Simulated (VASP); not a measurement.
# MnSnF6 (R-3) in VASP: single point with r2SCAN

Aim: the single point of MnSnF6 with r2SCAN.

Everything below comes from runs of VASP 6.6.1. Logs are shortened: lines on timing, memory, paths and dates and some standing lists are left out, and cuts for length are marked.

## 1. The cell of the first run

The structure is trigonal, space group R-3 (No. 148). Conventional cell: a = 5.410 Å, b = 5.410 Å, c = 14.136 Å, α = 90.00°, β = 90.00°, γ = 120.00°. Within 2.7 Å of Sn (site symmetry -3) lie 6 F at 2.05 Å. Within 3.2 Å of Mn (site symmetry -3) lie 6 F at 2.44 Å. Within 2.7 Å of F (site symmetry 1) lie 1 Sn at 2.05 Å and 1 Mn at 2.44 Å and 1 F at 2.62 Å.

## 2. Single point, r2SCAN, collinear spin, ferromagnetic start

Contents of POSCAR:

```
MnSnF6
1.0
    2.7049983900      1.5617315500      4.7120000000
   -2.7049983900      1.5617315500      4.7120000000
    0.0000000000     -3.1234631000      4.7120000000
Sn Mn F
1 1 6
Direct
    0.0000000000      0.0000000000      0.0000000000
    0.5000000000      0.5000000000      0.5000000000
    0.4210000000      0.8090000000      0.0190000000
    0.0190000000      0.4210000000      0.8090000000
    0.8090000000      0.0190000000      0.4210000000
    0.5790000000      0.1910000000      0.9810000000
    0.9810000000      0.5790000000      0.1910000000
    0.1910000000      0.9810000000      0.5790000000
```

Contents of INCAR.step1:

```
PREC = Accurate
ENCUT = 520
ISMEAR = -1
SIGMA = 0.1
LREAL = F
LASPH = T
NELM = 150
ISPIN = 2
MAGMOM = 0 2.25 0 0 0 0 0 0
LMAXMIX = 4
NBANDS = 48
GGA = PE
ALGO = Normal
EDIFF = 1E-4
LWAVE = T
LCHARG = F
```

Contents of INCAR.step2:

```
PREC = Accurate
ENCUT = 520
EDIFF = 1E-6
ISMEAR = -1
SIGMA = 0.1
LREAL = F
LASPH = T
NELM = 150
ALGO = Normal
ISIF = 2
LWAVE = F
LCHARG = F
ISPIN = 2
MAGMOM = 0 2.25 0 0 0 0 0 0
LORBIT = 11
LMAXMIX = 4
METAGGA = R2SCAN
LMIXTAU = T
NBANDS = 48
ISTART = 1
```

Contents of KPOINTS:

```
Automatic mesh
0
Gamma
  4 4 4
```

Potentials or basis: VASP PAW PBE potentials, release 64 (Sn_d, Mn_pv, F).

Command:

```
cat potpaw_PBE.64/Sn_d/POTCAR potpaw_PBE.64/Mn_pv/POTCAR potpaw_PBE.64/F/POTCAR > POTCAR
cp INCAR.step1 INCAR
mpirun -np 1 vasp_std > vasp.out
cp INCAR.step2 INCAR
mpirun -np 1 vasp_std > vasp.out
```

OUTCAR:

```text
PREC = Accurate
   ENCUT = 520
   EDIFF = 1E-6
   ISMEAR = -1
   LREAL = F
   LASPH = T
   NELM = 150
   ISIF = 2
   ISPIN = 2
   LORBIT = 11
   METAGGA = R2SCAN
   ISTART = 1

 ion  position               nearest neighbor table
   1  0.000  0.000  0.000-   3 2.05   6 2.05   4 2.05   7 2.05   5 2.05   8 2.05
   2  0.500  0.500  0.500-   5 2.44   8 2.44   7 2.44   4 2.44   3 2.44   6 2.44
   3  0.421  0.809  0.019-   1 2.05   2 2.44
   4  0.019  0.421  0.809-   1 2.05   2 2.44
   5  0.809  0.019  0.421-   1 2.05   2 2.44
   6  0.579  0.191  0.981-   1 2.05   2 2.44
   7  0.981  0.579  0.191-   1 2.05   2 2.44
   8  0.191  0.981  0.579-   1 2.05   2 2.44

  LATTYP: Found a trigonal (rhomboedric) cell.
 ALAT       =     5.6532261342
 COS(alpha) =     0.5420993056

  Lattice vectors:

 A1 = (   2.7049983900,   1.5617315500,   4.7120000000)
 A2 = (  -2.7049983900,   1.5617315500,   4.7120000000)
 A3 = (   0.0000000000,  -3.1234631000,   4.7120000000)

Analysis of symmetry for initial positions (statically):
=====================================================================
 Subroutine PRICEL returns:
 Original cell was already a primitive cell.

 Routine SETGRP: Setting up the symmetry group for a
 trigonal (rhombohedral) supercell.

 Subroutine GETGRP returns: Found  6 space group operations
 (whereof  6 operations were pure point group operations)
 out of a pool of 12 trial point group operations.

The static configuration has the point symmetry S_6 .

Analysis of symmetry for dynamics (positions and initial velocities):
=====================================================================
 Subroutine PRICEL returns:
 Original cell was already a primitive cell.

 Routine SETGRP: Setting up the symmetry group for a
 trigonal (rhombohedral) supercell.

 Subroutine GETGRP returns: Found  6 space group operations
 (whereof  6 operations were pure point group operations)
 out of a pool of 12 trial point group operations.

The dynamic configuration has the point symmetry S_6 .

Analysis of structural, dynamic, and magnetic symmetry:
=====================================================================
[... 142 lines left out ...]
 spin polarized calculation
  energy-cutoff  :      520.00
  volume of cell :      119.43
 maximum number of plane-waves:      3239
   NGX = 21   NGY = 21   NGZ = 21

 number of electron      68.9999987 magnetization       5.0000002

 Free energy of the ion-electron system (eV)
  ---------------------------------------------------
  ext. energy  EPLUGINS =         0.00000000
  ---------------------------------------------------
  free energy    TOTEN  =       -78.39220483 eV

  energy without entropy =      -78.39220481  energy(sigma->0) =      -78.39220482

 E-fermi :   0.7294     XC(G=0):  -9.6960

 val. band max:       -1.2033005958   @ k =   0.5000   0.5000   0.0000
 cond. band min:       2.2359558367   @ k =   0.0000   0.0000   0.0000
 fundamental gap:      3.4392564325
 Fermi energy:         0.7293678067

 spin component 1

 k-point     1 :       0.0000    0.0000    0.0000
  band No.  band energies     occupation
      1     -52.1340      1.00000
      2     -52.0639      1.00000
      3     -52.0639      1.00000
      4     -23.4721      1.00000
      5     -23.4721      1.00000
      6     -23.3797      1.00000
[... 675 lines left out ...]
     45      10.5426      0.00000
     46      13.4901      0.00000
 Fermi energy:         0.7293678067

 spin component 2

 k-point     1 :       0.0000    0.0000    0.0000
  band No.  band energies     occupation
      1     -45.4846      1.00000
      2     -45.3740      1.00000
      3     -45.3740      1.00000
      4     -23.4528      1.00000
      5     -23.4528      1.00000
      6     -23.3554      1.00000
[... 675 lines left out ...]
     45      11.6310      0.00000
     46      14.0041      0.00000
 [bands above 46 left out]

------------------------ aborting loop because EDIFF is reached ----------------------------------------

  FORCE on cell =-STRESS in cart. coord.  units (eV):
  Direction    XX          YY          ZZ          XY          YZ          ZX
  --------------------------------------------------------------------------------------
  -------------------------------------------------------------------------------------
  Total      -10.9507041    -10.9507041     -6.6245372      0.0000013      0.0000000      0.0000000
  in kB     -146.9003058   -146.9003060    -88.8661153      0.0000172      0.0000000      0.0000000
  external PRESSURE =    -127.5555757 kB  Pullay stress =       0.0000000 kB

 VOLUME and BASIS-vectors are now :
 -----------------------------------------------------------------------------
  energy-cutoff  :      520.00
  volume of cell :      119.43
      direct lattice vectors                 reciprocal lattice vectors
     2.704998390  1.561731550  4.712000000     0.184842994  0.106719152  0.070741370
    -2.704998390  1.561731550  4.712000000    -0.184842994  0.106719152  0.070741370
     0.000000000 -3.123463100  4.712000000     0.000000000 -0.213438304  0.070741370

 POSITION                                       TOTAL-FORCE (eV/Angst)
 -----------------------------------------------------------------------------------
      0.00000      0.00000      0.00000         0.000000      0.000000     -0.000000
      0.00000      0.00000      7.06800         0.000000      0.000000     -0.000000
     -1.04954      1.86158      5.88529        -0.489436     -1.272256     -0.406610
     -1.08741     -1.83972      5.88529         1.346524      0.212264     -0.406610
      2.13695     -0.02186      5.88529        -0.857088      1.059992     -0.406610
      1.04954     -1.86158      8.25071         0.489436      1.272256      0.406610
      1.08741      1.83972      8.25071        -1.346524     -0.212264      0.406610
     -2.13695      0.02186      8.25071         0.857088     -1.059992      0.406610
 -----------------------------------------------------------------------------------
    total drift:                                0.000000     -0.000000      0.000000

  FREE ENERGIE OF THE ION-ELECTRON SYSTEM (eV)
  ---------------------------------------------------
  free  energy   TOTEN  =       -78.3922048289 eV

  energy  without entropy=      -78.3922048120  energy(sigma->0) =      -78.39220482

 total charge

# of ion       s       p       d       tot
------------------------------------------
    1        0.785   0.925  10.318  12.027
    2        0.094   6.044   4.817  10.954
    3        1.744   4.341   0.000   6.085
    4        1.744   4.341   0.000   6.085
    5        1.744   4.341   0.000   6.085
    6        1.744   4.341   0.000   6.085
    7        1.744   4.341   0.000   6.085
    8        1.744   4.341   0.000   6.085
--------------------------------------------------
tot         11.341  33.017  15.135  59.493

 magnetization (x)

# of ion       s       p       d       tot
------------------------------------------
    1        0.002   0.002   0.000   0.004
    2        0.019   0.009   4.663   4.690
    3        0.001   0.009   0.000   0.011
    4        0.001   0.009   0.000   0.011
    5        0.001   0.009   0.000   0.011
    6        0.001   0.009   0.000   0.011
    7        0.001   0.009   0.000   0.011
    8        0.001   0.009   0.000   0.011
--------------------------------------------------
tot          0.029   0.066   4.663   4.758
```

OUTCAR.step1:

```text
PREC = Accurate
   ENCUT = 520
   ISMEAR = -1
   LREAL = F
   LASPH = T
[... 1623 lines left out ...]
      2.13695     -0.02186      5.88529        -0.906088      0.740473     -0.215405
      1.04954     -1.86158      8.25071         0.188224      1.154932      0.215405
      1.08741      1.83972      8.25071        -1.094312     -0.414459      0.215405
     -2.13695      0.02186      8.25071         0.906088     -0.740473      0.215405
 -----------------------------------------------------------------------------------
    total drift:                                0.000000     -0.000000      0.000000

  FREE ENERGIE OF THE ION-ELECTRON SYSTEM (eV)
  ---------------------------------------------------
  free  energy   TOTEN  =       -41.4864207171 eV

  energy  without entropy=      -41.4864200238  energy(sigma->0) =      -41.48642037
```

OSZICAR.step1:

```text
N       E                     dE             d eps       ncg     rms          rms(c)
DAV:   1     0.893211231264E+03    0.89321E+03   -0.35297E+04  2976   0.177E+03
DAV:   2     0.825220029453E+02   -0.81069E+03   -0.74917E+03  2904   0.568E+02
DAV:   3    -0.428659276841E+02   -0.12539E+03   -0.12315E+03  3040   0.194E+02
DAV:   4    -0.481805890017E+02   -0.53147E+01   -0.52978E+01  3064   0.445E+01
DAV:   5    -0.483059843005E+02   -0.12540E+00   -0.12538E+00  3016   0.707E+00    0.240E+01
DAV:   6    -0.658237189763E+02   -0.17518E+02   -0.24923E+02  3304   0.477E+01    0.738E+01
DAV:   7    -0.397938198827E+02    0.26030E+02   -0.41130E+01  3176   0.498E+01    0.221E+01
DAV:   8    -0.413127911541E+02   -0.15190E+01   -0.18341E+00  3200   0.921E+00    0.109E+01
DAV:   9    -0.415180709805E+02   -0.20528E+00   -0.87721E-01  3352   0.134E+01    0.344E+00
DAV:  10    -0.415011232590E+02    0.16948E-01   -0.27062E-01  3256   0.415E+00    0.214E+00
DAV:  11    -0.414905796607E+02    0.10544E-01   -0.64955E-02  3712   0.270E+00    0.879E-01
DAV:  12    -0.414878971728E+02    0.26825E-02   -0.20278E-02  3576   0.138E+00    0.343E-01
DAV:  13    -0.414867991129E+02    0.10981E-02   -0.61249E-03  3192   0.582E-01    0.336E-01
DAV:  14    -0.414866169318E+02    0.18218E-03   -0.12537E-03  3128   0.395E-01    0.132E-01
DAV:  15    -0.414864482793E+02    0.16865E-03   -0.27256E-04  2632   0.194E-01    0.105E-01
DAV:  16    -0.414864207171E+02    0.27562E-04   -0.84907E-05  1840   0.116E-01
   1 F= -.41486421E+02 E0= -.41486420E+02  d E =-.693360E-06  mag=     4.9997
```

Wall time 8.9 min (1 thread of Intel Xeon Platinum 8488C (Sapphire Rapids), shared host); peak memory 0.43 GiB.

What came out:

```
Free energy                                           : -78.3922 eV
Pressure                                              : -12.8 GPa
Largest force                                         : 1.423 eV/Å
Band gap on the k mesh                                : 3.44 eV (least direct gap 3.45 eV)
Net moment                                            : 5.00 μB per cell
Site moments                                          : Sn +0.00; Mn +4.69; F +0.01 μB
Valence electrons inside the program's atomic spheres : Sn 12.03; Mn 10.95; F 6.08
```

Forces on the atoms (eV/Å):
```
Sn   0.000  0.000  0.000
Mn   0.000  0.000  0.000
F   -0.489 -1.272 -0.407
F    1.347  0.212 -0.407
F   -0.857  1.060 -0.407
F    0.489  1.272  0.407
F   -1.347 -0.212  0.407
F    0.857 -1.060  0.407
```

Caveat: the stress differs along the axes, from -15 to -9 GPa; the PAW data sets were made with another functional, which shifts forces and pressure a little; spin-orbit coupling is left out, which moves the levels of the heavy elements; a cell with one magnetic atom can't hold antiferromagnetic order, which such compounds often take. A k mesh can miss the band edges.
